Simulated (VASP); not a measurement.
Set up this calculation in VASP 6.6.1, as the native input.

```yaml
Task: single point
Functional: PBE
Potentials_or_basis: VASP PAW PBE potentials, release 64 (Cs_sv, P, Zn)
Cutoff: 520 eV
k_mesh: 4 × 4 × 2
Occupations: fermi-dirac, width 0.1 eV
Spin: no spin polarisation
Dipole_correction: no
Further_INCAR_settings: ALGO = Fast; EDIFF = 1e-07; NBANDS = 46
```

The structure of CsZn4P3 lies in POSCAR:

```
CsZn4P3
1.0
    4.0908160000      0.0000000000      0.0000000000
    0.0000000000      4.0908160000      0.0000000000
    0.0000000000      0.0000000000     10.3465510000
Cs P Zn
1 3 4
Direct
    0.0566681562     -0.0793870954      0.5282008468
    0.4783478406      0.4527199463      0.2402314549
    0.5029226443      0.4693777476      0.7241432435
   -0.0625378898      0.0121960998     -0.0057738081
   -0.0000755351      0.5787358806      0.1309618055
    0.4782292824     -0.0239693010      0.1426951841
   -0.0160136755      0.5967973138      0.8273897263
    0.4611639829      0.0409436650      0.8612388805
```

One way to write it, as run:

INCAR

```
SYSTEM = CsZn4P3
  PREC = Accurate
  ENCUT = 520
  EDIFF = 1E-7
  ISMEAR = -1
  SIGMA = 0.1
  LREAL = .False.
  LASPH = .True.
  NELM = 100
  ALGO = Fast
  ISIF = 2
  LWAVE = .False.
  LCHARG = .False.
  GGA = PE
  NBANDS = 46
```

KPOINTS

```
regular mesh
0
Gamma
  4 4 2
  0 0 0
```

Potentials or basis: VASP PAW PBE potentials, release 64 (Cs_sv, P, Zn).

Command:

```sh
$ cat potpaw_PBE.64/Cs_sv/POTCAR potpaw_PBE.64/P/POTCAR potpaw_PBE.64/Zn/POTCAR > POTCAR
$ mpirun -np 1 vasp_std > vasp.out
```

Results of the run:

* Pressure: 5.9 GPa
* Largest force: 1.822 eV/Å
* Band gap on the k mesh: 0.52 eV, direct

Caveat: spin-orbit coupling is left out, which moves the levels of the heavy elements; forces of over 1 eV/Å show positions far from the minimum, so gaps and moduli don't describe the material at rest.

It took 110 s on 1 thread of Intel(R) Xeon(R) 6975P-C (Granite Rapids), on a shared host, peak memory 0.33 GiB.
